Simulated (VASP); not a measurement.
## Ti2O3 (Tistarite): electronic free energy of the static lattice less the lowest against volume, fitted and tested on a withheld row

The database entry behind the starting cell differs from later determinations by our own check (about 0.2 % off), so it need not match the best structure at ambient conditions.

System: Ti2O3 (Tistarite), 4 Ti and 6 O in the cell, space group R-3c. From the study “Ti2O3 (Tistarite) with r2SCAN: from relaxation to properties”.

Method: r2SCAN, no spin polarisation; plane waves and PAW (Ti_sv, O) (VASP 6.6.1). Settings shared by all rows: PAW datasets (Ti_sv, O), PAW release PBE 64, 5×5×5 k-mesh, ENCUT 520 eV, ISMEAR 0, SIGMA 0.05 eV. The k-sampling is coarse for a metal, so the Fermi level, pressures and the shape of the cell carry errors. Magnetism was not tested. No search among competing phases was made, and a listed structure need not be the one stable at ambient conditions. All values are for a static lattice at zero temperature.

Each row is one run; the cell is scaled evenly and the fractional positions agree within 0.0002.

Results; the value marked ? is withheld:

```tsv
volume (Å³/atom)	electronic free energy of the static lattice less the lowest (meV/atom)
9.7556	31.92
9.9631	13.90
10.171	3.50
10.378	0.00
10.586	2.71
10.793	10.99
11.001	?
```

What electronic free energy of the static lattice less the lowest should the row at volume = 11.001 Å³/atom hold? Fit a suitable law to the other rows.

**Law.** Energy against volume follows the Birch–Murnaghan form, which is a polynomial in the Eulerian strain: third order, a cubic in t = (V/10.378)^(−2/3) − 1. In symbols, E = c0 + c1 t + c2 t² + c3 t³, with electronic free energy of the static lattice less the lowest in meV/atom.

**Fit.** Least squares on 6 rows gives c0 = 0.0019221, c1 = 22.7662, c2 = 17421.1 and c3 = 1243.85.

```tsv
volume (Å³/atom)	t	computed	fit	computed − fit
9.7556	0.042093	31.92	31.920	0.000
9.9631	0.027573	13.90	13.901	-0.001
10.171	0.013522	3.50	3.498	0.002
10.378	0	0.00	0.002	-0.002
10.586	-0.013142	2.71	2.709	0.001
10.793	-0.025801	10.99	10.990	0.000
```

The slope vanishes at t = -6.54e-4, so the minimum lies at V = 10.378 × (1 + t)^(−3/2) = 10.39 Å³/atom. There B = V d²E/dV² = (4/9)(1 + t)² (d²E/dt²) / V = 238 GPa.

Shape and fractional positions are held, so this modulus can lie above that of a cell free to relax.

**Prediction.** At volume = 11.001 Å³/atom, t = -0.03812, so the law predicts 24.380 meV/atom. The computed value is 24.31 meV/atom, 0.070 below the prediction. The row lies beyond the fitted rows, so this is an extrapolation. The miss is 60 times the rms residual of the fit, 0.001.

Measured cost of this study's runs, whether or not they are used above (VASP, SCF, r2SCAN, Ti2O3, 10 atoms, k-mesh 5×5×5, cutoff 520 eV): 7 runs, 46 to 61 s each, on 8 MPI ranks of Intel Xeon 6975P-C (Granite Rapids), shared host.

[Lines on the potential files, build, host, timing and source positions are cut from VASP's logs without a mark.]

[Logs are printed without paths, hosts, clocks, repeated set-up lines and the standing remarks that a program may print on its own settings, such as how far it seeks lower states.]

[Hosts, paths, dates, database ids (printed as entryN), source tags and the programs' standing remarks are cut or masked in the printed files.]

[A measured line is paired with the nearest computed mode of its activity, which favours agreement.]

[In band tables of VASP the shares of atoms and orbitals are scaled to a sum of 1 inside the atoms' spheres.]
